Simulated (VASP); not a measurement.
# ZnPt3 (Pm-3m) in VASP: a series of runs, part 2 of 2

VASP 6.6.1.

## (3) Relaxation of cell and atoms, PBEsol

This run uses another cell than the first one, of 14.75 Å³/atom, 1.012 times its volume.

The input, INCAR:

```
ALGO = Normal
EDIFF = 1E-6
EDIFFG = -0.02
ENCUT = 600
GGA = PS
IBRION = 2
ISIF = 3
ISMEAR = 1
LASPH = T
LCHARG = F
LREAL = F
LWAVE = F
NELM = 80
NSW = 80
PREC = Accurate
SIGMA = 0.05
```

The input, KPOINTS:

```
k-points
0
Gamma
  5 5 5
```

The input, POSCAR:

```
ZnPt3
1.0
    3.8930000000      0.0000000000      0.0000000000
    0.0000000000      3.8930000000      0.0000000000
    0.0000000000      0.0000000000      3.8930000000
Zn Pt
1 3
Direct
    0.0000000000      0.0000000000      0.0000000000
    0.0000000000      0.5000000000      0.5000000000
    0.5000000000      0.0000000000      0.5000000000
    0.5000000000      0.5000000000      0.0000000000
```

Potentials or basis: VASP PAW PBE potentials, release 64 (Zn, Pt).

Started as:

```console
$ cat potpaw_PBE.64/Zn/POTCAR potpaw_PBE.64/Pt/POTCAR > POTCAR
$ mpirun -np 1 vasp_std > vasp.out
```

OUTCAR:

```text
EDIFF = 1E-6
   EDIFFG = -0.02
   ENCUT = 600
   GGA = PS
   IBRION = 2
   ISIF = 3
   ISMEAR = 1
   LASPH = T
   LREAL = F
   NELM = 80
   NSW = 80
   PREC = Accurate

 ion  position               nearest neighbor table
   1  0.000  0.000  0.000-   2 2.75   3 2.75   4 2.75   2 2.75   3 2.75   2 2.75   4 2.75   2 2.75
                             3 2.75   4 2.75   3 2.75   4 2.75
   2  0.000  0.500  0.500-   1 2.75   3 2.75   4 2.75   1 2.75   4 2.75   1 2.75   3 2.75   1 2.75
                             3 2.75   4 2.75   4 2.75   3 2.75
   3  0.500  0.000  0.500-   1 2.75   2 2.75   4 2.75   1 2.75   4 2.75   2 2.75   4 2.75   4 2.75
                             1 2.75   2 2.75   1 2.75   2 2.75
   4  0.500  0.500  0.000-   1 2.75   2 2.75   3 2.75   2 2.75   3 2.75   1 2.75   3 2.75   3 2.75
                             1 2.75   2 2.75   2 2.75   1 2.75

  LATTYP: Found a simple cubic cell.
 ALAT       =     3.8930000000

  Lattice vectors:

 A1 = (   3.8930000000,   0.0000000000,   0.0000000000)
 A2 = (   0.0000000000,   3.8930000000,   0.0000000000)
 A3 = (   0.0000000000,   0.0000000000,   3.8930000000)

Analysis of symmetry for initial positions (statically):
=====================================================================
 Subroutine PRICEL returns:
 Original cell was already a primitive cell.

 Routine SETGRP: Setting up the symmetry group for a
 simple cubic supercell.
[... 149 lines left out ...]

 number of electron      41.9999986 magnetization

 Free energy of the ion-electron system (eV)
  ---------------------------------------------------
  ext. energy  EPLUGINS =         0.00000000
  ---------------------------------------------------
  free energy    TOTEN  =       -23.69330831 eV

  energy without entropy =      -23.69053251  energy(sigma->0) =      -23.69238304

------------------------ aborting loop because EDIFF is reached ----------------------------------------

  FORCE on cell =-STRESS in cart. coord.  units (eV):
  Direction    XX          YY          ZZ          XY          YZ          ZX
  --------------------------------------------------------------------------------------
  -------------------------------------------------------------------------------------
  Total       -1.0118006     -1.0118006     -1.0118006      0.0000000      0.0000000      0.0000000
  in kB      -27.4759241    -27.4759241    -27.4759241      0.0000000      0.0000000      0.0000000
  external PRESSURE =     -27.4759241 kB  Pullay stress =       0.0000000 kB
[... 63 lines left out ...]
--------------------------------------- Ionic step        3  -------------------------------------------

 number of electron      41.9999988 magnetization

 Free energy of the ion-electron system (eV)
  ---------------------------------------------------
  ext. energy  EPLUGINS =         0.00000000
  ---------------------------------------------------
  free energy    TOTEN  =       -23.69906646 eV

  energy without entropy =      -23.69590622  energy(sigma->0) =      -23.69801304

 E-fermi :   9.2088     XC(G=0): -13.3646

 val. band max:        9.1977387568   @ k =   0.4000   0.2000   0.0000
 cond. band min:       9.2320828226   @ k =   0.4000   0.4000   0.2000
 fundamental gap:      0.0343440658
 Fermi energy:         9.2087582611

 k-point     1 :       0.0000    0.0000    0.0000
  band No.  band energies     occupation
      1      -1.0847      2.00000
      2       1.7373      2.00000
      3       1.7373      2.00000
      4       1.9871      2.00000
      5       1.9871      2.00000
      6       1.9871      2.00000
[... 300 lines left out ...]
  FREE ENERGIE OF THE ION-ELECTRON SYSTEM (eV)
  ---------------------------------------------------
  free  energy   TOTEN  =       -23.6990664550 eV

  energy  without entropy=      -23.6959062227  energy(sigma->0) =      -23.69801304

 reached required accuracy - stopping structural energy minimisation
```

Run time: 73 s. Hardware: 1 thread of Intel Xeon 8259CL, shared host; peak memory 0.19 GiB.

Results:

```yaml
Free_energy: -23.6991 eV
Relaxed_volume: 14.58 Å³/atom
Relaxed_cell: a = 3.878 Å, b = 3.878 Å, c = 3.878 Å, α = 90.00°, β = 90.00°, γ = 90.00°
Space_group_after_relaxing_to_0.05_Å: Pm-3m (No. 221)
Energy_gained_by_relaxing: 1.4 meV/atom
Ionic_steps: 3
Pressure_after_relaxing: 0.0 GPa
Band_gap_on_the_k_mesh: zero (band 21 reaches 10.03 eV, above the bottom of band 22 at 9.17 eV)
```

Step by step:
```tsv
step	energy change (eV)	largest force (eV/Å)	pressure (GPa)	volume (Å³)
1	0.0000	0.0000	-2.75	59.00
2	0.0238	0.0000	6.60	56.87
3	-0.0058	0.0000	-0.04	58.34
```

Final structure:
```xyz
4
Lattice="3.8784 0.0000 0.0000 0.0000 3.8784 0.0000 0.0000 0.0000 3.8784" Properties=species:S:1:pos:R:3 pbc="T T T"
Zn    0.0000    0.0000    0.0000
Pt    0.0000    1.9392    1.9392
Pt    1.9392    0.0000    1.9392
Pt    1.9392    1.9392    0.0000
```

Caveat: the PAW data sets were made with another functional, which shifts forces and pressure a little; spin-orbit coupling is left out, which moves the levels of the heavy elements.
